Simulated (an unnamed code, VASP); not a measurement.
# Fe (Iron-alpha): VASP beside the unnamed code

Wanted: the spread between two codes on one cell, functional and k mesh. The cell is taken from a series of runs on this material, whose earlier steps may have relaxed, scaled, displaced or heated it; both programs get it as it stands.

Program: the unnamed code. Level of theory: plane waves, with VASP 6.6.1 beside it; PBEsol. Results are calculated unless marked as measured.

### Step 1. Set-up

The structure is cubic, space group Im-3m (No. 229). The conventional cell has a = 2.722 Å, b = 2.722 Å, c = 2.722 Å, α = 90.00°, β = 90.00°, γ = 90.00°. Fe has 8 Fe at 2.36 Å nearest.

### Step 2. VASP: elastic constants, PBEsol

Elastic constants are differences of stresses under small strains, so they test the stress and the mesh.

Lines of VASP's logs that name or quote its potential files are left out.

The input, INCAR:

```
SYSTEM = Fe
PREC = Accurate
ENCUT = 600
EDIFF = 1E-08
NELM = 120
ISMEAR = 1
SIGMA = 0.25
LREAL = .FALSE.
ALGO = Normal
GGA = PS
NBANDS = 14
LASPH = .TRUE.
LORBIT = 11
LWAVE = .FALSE.
LCHARG = .FALSE.
ISIF = 3
IBRION = 6
NFREE = 2
POTIM = 0.015
NSW = 1
GGA_COMPAT = .FALSE.
KPAR = 2
```

The input, POSCAR:

```
Fe
1.0
    0.0000000000      2.7221877402      0.0000000000
    2.7221877402      0.0000000000      0.0000000000
    2.7221877402      2.7221877402     -2.7221877402
Fe
2
Direct
    0.0000000000      0.0000000000      0.0000000000
    0.0000000000      0.0000000000      0.5000000000
```

The input, KPOINTS:

```
Automatic mesh
0
Gamma
22 22 22
0 0 0
```

PAW data sets: Fe (PBE family, release 64).

Run with:

```sh
> mpirun -np 2 vasp_std
```

Numbers of over 12 decimals in the logs are rounded to 6 here.

The program printed:

```text
[banner, memory and clock lines left out]
running    2 mpi-ranks, on    1 nodes
 distrk:  each k-point on    1 cores,    2 groups
 distr:  one band on    1 cores,    1 groups

 POSCAR found type information on POSCAR Fe
 POSCAR found :  1 types and       2 ions
|                                                                             |
|               ----> ADVICE to this user running VASP <----                  |
|                                                                             |
|     You enforced a specific xc type in the INCAR file but a different       |
|     [... a line on the potential file left out ...]
|     I HOPE YOU KNOW WHAT YOU ARE DOING!                                     |
|                                                                             |

 LDA part: xc-table for (Slater+PW92), standard interpolation
 POSCAR, INCAR and KPOINTS ok, starting setup
 FFT: planning ... GRIDC
 FFT: planning ... GRID_SOFT
 FFT: planning ... GRID
 WAVECAR not read
 entering main loop
       N       E                     dE             d eps       ncg     rms          rms(c)
DAV:   1     0.868393658135E+02    0.86839E+02   -0.82029E+03 10488   0.171E+03
DAV:   2    -0.179125173284E+02   -0.10475E+03   -0.95321E+02 10192   0.275E+02
DAV:   3    -0.202385597872E+02   -0.23260E+01   -0.21701E+01 11362   0.609E+01
DAV:   4    -0.202529319961E+02   -0.14372E-01   -0.14364E-01 11404   0.424E+00
DAV:   5    -0.202531026843E+02   -0.17069E-03   -0.17069E-03 11596   0.439E-01    0.188E+01
DAV:   6    -0.172294258222E+02    0.30237E+01   -0.13925E+01 10408   0.784E+01    0.231E+00
DAV:   7    -0.170794753113E+02    0.14995E+00   -0.73666E-01 10984   0.173E+01    0.134E+00
DAV:   8    -0.170471745330E+02    0.32301E-01   -0.61733E-03 15014   0.139E+00    0.505E-01
DAV:   9    -0.170388956668E+02    0.82789E-02   -0.19618E-03 13648   0.595E-01    0.630E-02
DAV:  10    -0.170389410366E+02   -0.45370E-04   -0.99470E-05 10618   0.123E-01    0.284E-02
DAV:  11    -0.170389355936E+02    0.54431E-05   -0.16735E-06 13154   0.218E-02    0.595E-03
DAV:  12    -0.170389363974E+02   -0.80386E-06   -0.25739E-07 10870   0.980E-03    0.117E-03
DAV:  13    -0.170389364631E+02   -0.65734E-07   -0.65595E-09  5876   0.155E-03    0.675E-05
DAV:  14    -0.170389364597E+02    0.34854E-08   -0.38926E-10  5648   0.208E-04
   1 F= -.17038936E+02 E0= -.17036939E+02  d E =-.599222E-02
[... from here on, the cycles between the ionic steps are left out ...]
   2 F= -.17037324E+02 E0= -.17034945E+02  d E =-.713484E-02
   3 F= -.17038548E+02 E0= -.17036631E+02  d E =-.575055E-02
   7 F= -.17038548E+02 E0= -.17036631E+02  d E =-.575054E-02
   8 F= -.17036215E+02 E0= -.17034108E+02  d E =-.632066E-02
   9 F= -.17036215E+02 E0= -.17034108E+02  d E =-.632065E-02
  10 F= -.17036213E+02 E0= -.17034106E+02  d E =-.632065E-02
  11 F= -.17036216E+02 E0= -.17034109E+02  d E =-.632065E-02
  12 F= -.17036213E+02 E0= -.17034106E+02  d E =-.632065E-02
  13 F= -.17036216E+02 E0= -.17034109E+02  d E =-.632065E-02
  14 F= -.17038434E+02 E0= -.17036409E+02  d E =-.607713E-02
 Finite differences progress:
  Degree of freedom:   7/  7
  Displacement:        1/  2
  Total:              13/ 14
 bond charge predicted
       N       E                     dE             d eps       ncg     rms          rms(c)
DAV:   1    -0.170380612024E+02    0.37306E-03   -0.23031E+00 26334   0.107E+01    0.248E-01
DAV:   2    -0.170392807778E+02   -0.12196E-02   -0.22804E-02 29388   0.205E+00    0.167E-01
DAV:   3    -0.170385731940E+02    0.70758E-03   -0.95887E-04 32834   0.456E-01    0.722E-02
DAV:   4    -0.170384462905E+02    0.12690E-03   -0.28546E-04 31784   0.184E-01    0.220E-02
DAV:   5    -0.170384378307E+02    0.84599E-05   -0.11285E-05 32300   0.520E-02    0.112E-02
DAV:   6    -0.170384343254E+02    0.35052E-05   -0.72974E-06 35134   0.373E-02    0.154E-03
DAV:   7    -0.170384342938E+02    0.31602E-07   -0.38084E-07 34070   0.780E-03    0.788E-04
DAV:   8    -0.170384342669E+02    0.26900E-07   -0.58682E-08 29058   0.341E-03    0.945E-05
DAV:   9    -0.170384342670E+02   -0.30468E-10   -0.10837E-09 14130   0.477E-04
  15 F= -.17038434E+02 E0= -.17036409E+02  d E =-.607725E-02
 Finite differences progress:
  Degree of freedom:   7/  7
  Displacement:        2/  2
  Total:              14/ 14
```

OUTCAR, selected parts (step 2):

```text
ion  position               nearest neighbor table
   1  0.000  0.000  0.000-   2 2.36   2 2.36   2 2.36   2 2.36   2 2.36   2 2.36   2 2.36   2 2.36

  LATTYP: Found a simple cubic cell.
 ALAT       =     2.7221877402

 Subroutine GETGRP returns: Found 48 space group operations
 (whereof 48 operations were pure point group operations)

The static configuration has the point symmetry O_h .

 Found    364 irreducible k-points:

   k-points           NKPTS =    364   k-points in BZ     NKDIM =    364   number of bands    NBANDS=     14

   dimension x,y,z NGX =    24 NGY =   24 NGZ =   40
   dimension x,y,z NGXF=    48 NGYF=   48 NGZF=   80

   ENCUT  =  600.0 eV  44.10 Ry    6.64 a.u.   5.44  5.44  9.42*2*pi/ulx,y,z

   NELECT =      16.0000    total number of electrons

 k-points in reciprocal lattice and weights: Automatic mesh
   0.00000000  0.00000000  0.00000000       0.000
   0.04545455  0.00000000  0.00000000       0.001
   0.09090909  0.00000000  0.00000000       0.001
   0.13636364  0.00000000  0.00000000       0.001
   0.18181818  0.00000000  0.00000000       0.001
   0.22727273  0.00000000  0.00000000       0.001
   0.27272727  0.00000000  0.00000000       0.001
   0.31818182  0.00000000  0.00000000       0.001
   0.36363636  0.00000000  0.00000000       0.001
[...]
0.00000000  0.00000000  0.50000000       0.000
   0.50000000  0.50000000  0.50000000       0.000

 average (electrostatic) potential at core
       1 -42.2916       2 -42.2916

 E-fermi :   7.0151

 k-point     1 :       0.0000    0.0000    0.0000
  band No.  band energies     occupation
    ...
      4       5.1209      2.00000
      5       5.1225      2.00000
      6       5.1225      2.00000
      7       6.9504      1.42234
      8       6.9525      1.40916
      9       8.1288     -0.00000
     10       8.1288     -0.00000
     11       8.1303     -0.00000
     12      17.8589      0.00000
     13      17.8589      0.00000
    ...

 k-point     2 :       0.0455    0.0000    0.0000
  band No.  band energies     occupation
    ...
      4       5.0919      2.00000
      5       5.1176      2.00000
      6       5.1793      2.00000
      7       6.9170      1.61062
      8       6.9549      1.39487
      9       7.9927     -0.00000
     10       8.0310     -0.00000
     11       8.1356     -0.00000
     12      17.5604      0.00000
     13      17.7212      0.00000
    ...

 k-point     3 :       0.0909    0.0000    0.0000
  band No.  band energies     occupation
    ...
      4       5.0032      2.00000
      5       5.1017      2.00000
      6       5.3466      2.00000
      7       6.8308      1.94449
      8       6.9624      1.34794
      9       7.6188     -0.00336
     10       7.7492     -0.00027
     11       8.1555     -0.00000
     12      16.8074      0.00000
     13      17.3865      0.00000
    ...

  Total       -0.0594686     -0.0556533     -0.0556533      0.0000000      0.0000000      0.0000000
  in kB       -4.7232840     -4.4202554     -4.4202554      0.0000000      0.0000000      0.0000000
  external PRESSURE =      -4.5212649 kB  Pullay stress =       0.0000000 kB

  energy-cutoff  :      600.00
  volume of cell :       20.17
      direct lattice vectors                 reciprocal lattice vectors
     0.000000000  2.722187740  0.000000000     0.000000000  0.367351592  0.367351592
     2.722187740  0.000000000  0.000000000     0.367351592  0.000000000  0.367351592
     2.722187740  2.722187740 -2.722187740     0.000000000  0.000000000 -0.367351592

 POSITION                                       TOTAL-FORCE (eV/Angst)
 -----------------------------------------------------------------------------------
     -0.01500      0.00000      0.00000         0.066879      0.000000     -0.000000
      1.36109      1.36109     -1.36109        -0.066879     -0.000000      0.000000
 -----------------------------------------------------------------------------------
    total drift:                               -0.000009      0.000001     -0.000004

  FREE ENERGIE OF THE ION-ELECTRON SYSTEM (eV)
  ---------------------------------------------------
  free  energy   TOTEN  =       -17.0384342670 eV

  energy  without entropy=      -17.0323570156  energy(sigma->0) =      -17.03640852

  SYMMETRIZED ELASTIC MODULI (kBar)
 Direction    XX          YY          ZZ          XY          YZ          ZX
 --------------------------------------------------------------------------------
 XX         734.2253   4120.1937   4120.1937     -0.0000     -0.0000      0.0000
 YY        4120.1937    734.2253   4120.1937      0.0000      0.0000      0.0000
 ZZ        4120.1937   4120.1937    734.2253      0.0000      0.0000     -0.0000
 XY          -0.0000      0.0000      0.0000   1919.1571      0.0000      0.0000
 YZ          -0.0000      0.0000      0.0000      0.0000   1919.1571      0.0000
 ZX           0.0000      0.0000     -0.0000      0.0000      0.0000   1919.1571
 --------------------------------------------------------------------------------

 Eigenvectors and eigenvalues of the dynamical matrix
 ----------------------------------------------------

   1 f  =    6.248136 THz    39.258194 2PiTHz  208.415372 cm-1    25.840201 meV
             X         Y         Z           dx          dy          dz
      0.000000  0.000000  0.000000    -0.274733    0.651553    0.000000
      1.361094  1.361094 -1.361094     0.274733   -0.651553    0.000000

   2 f  =    6.248136 THz    39.258194 2PiTHz  208.415372 cm-1    25.840201 meV
             X         Y         Z           dx          dy          dz
      0.000000  0.000000  0.000000     0.000000    0.000000   -0.707107
      1.361094  1.361094 -1.361094    -0.000000    0.000000    0.707107

   3 f  =    6.248136 THz    39.258194 2PiTHz  208.415372 cm-1    25.840201 meV
             X         Y         Z           dx          dy          dz
      0.000000  0.000000  0.000000     0.651553    0.274733    0.000000
      1.361094  1.361094 -1.361094    -0.651553   -0.274733    0.000000

   4 f  =    0.000000 THz     0.000000 2PiTHz    0.000001 cm-1     0.000000 meV
             X         Y         Z           dx          dy          dz
      0.000000  0.000000  0.000000    -0.117234    0.697321    0.000000
      1.361094  1.361094 -1.361094    -0.117234    0.697321    0.000000

   5 f  =    0.000000 THz     0.000000 2PiTHz    0.000000 cm-1     0.000000 meV
             X         Y         Z           dx          dy          dz
      0.000000  0.000000  0.000000    -0.000000   -0.000000    0.707107
      1.361094  1.361094 -1.361094     0.000000    0.000000    0.707107

   6 f/i=    0.000000 THz     0.000001 2PiTHz    0.000004 cm-1     0.000000 meV
             X         Y         Z           dx          dy          dz
      0.000000  0.000000  0.000000     0.697321    0.117234    0.000000
      1.361094  1.361094 -1.361094     0.697321    0.117234    0.000000

 ELASTIC MODULI CONTR FROM IONIC RELAXATION (kBar)
 Direction    XX          YY          ZZ          XY          YZ          ZX
 --------------------------------------------------------------------------------
 XX           0.0000      0.0000      0.0000      0.0000      0.0000      0.0000
 YY           0.0000      0.0000      0.0000      0.0000      0.0000      0.0000
 ZZ           0.0000      0.0000      0.0000      0.0000      0.0000      0.0000
 XY           0.0000      0.0000      0.0000      0.0000      0.0000      0.0000
 YZ           0.0000      0.0000      0.0000      0.0000      0.0000      0.0000
 ZX           0.0000      0.0000      0.0000      0.0000      0.0000      0.0000
 --------------------------------------------------------------------------------

 TOTAL ELASTIC MODULI (kBar)
 Direction    XX          YY          ZZ          XY          YZ          ZX
 --------------------------------------------------------------------------------
 XX         734.2253   4120.1937   4120.1937     -0.0000     -0.0000      0.0000
 YY        4120.1937    734.2253   4120.1937      0.0000      0.0000      0.0000
 ZZ        4120.1937   4120.1937    734.2253      0.0000      0.0000     -0.0000
 XY          -0.0000      0.0000      0.0000   1919.1571      0.0000      0.0000
 YZ          -0.0000      0.0000      0.0000      0.0000   1919.1571      0.0000
 ZX           0.0000      0.0000     -0.0000      0.0000      0.0000   1919.1571
 --------------------------------------------------------------------------------

 total charge
# of ion       s       p       d       tot
------------------------------------------
    1        0.535   0.644   6.362   7.541
    2        0.535   0.644   6.362   7.541
--------------------------------------------------
tot          1.071   1.288  12.724  15.082

[... 3 further parts left out ...]
```

CONTCAR:

```
Fe
   1.00000000000000
     0.0000000000000000    2.7221877401999999    0.0000000000000000
     2.7221877401999999    0.0000000000000000    0.0000000000000000
     2.7221877401999999    2.7221877401999999   -2.7221877401999999
  Fe
     2
Direct
     0.0000000000000000   -0.0055102738795297    0.0000000000000000
     0.0000000000000000    0.0000000000000000    0.5000000000000000
```

This run has no spin polarisation, so a moment on Fe, if there is one, isn't seen. The last energy, forces, stress and levels in OUTCAR belong to the last displaced cell, not to the cell of POSCAR.

Levels, forces or a CONTCAR printed for this step are those of its last displaced cell, not of the structure at rest.

(Part 1 of 2 ends here.)

[Lines on the potential files, build, host, timing and source positions are cut from VASP's logs without a mark.]

[Logs are printed without paths, hosts, clocks, repeated set-up lines and the standing remarks that a program may print on its own settings, such as how far it seeks lower states.]

[Hosts, paths, dates, database ids (printed as entryN), source tags and the programs' standing remarks are cut or masked in the printed files.]

[VASP runs that did not converge can be left out without a line of their own.]
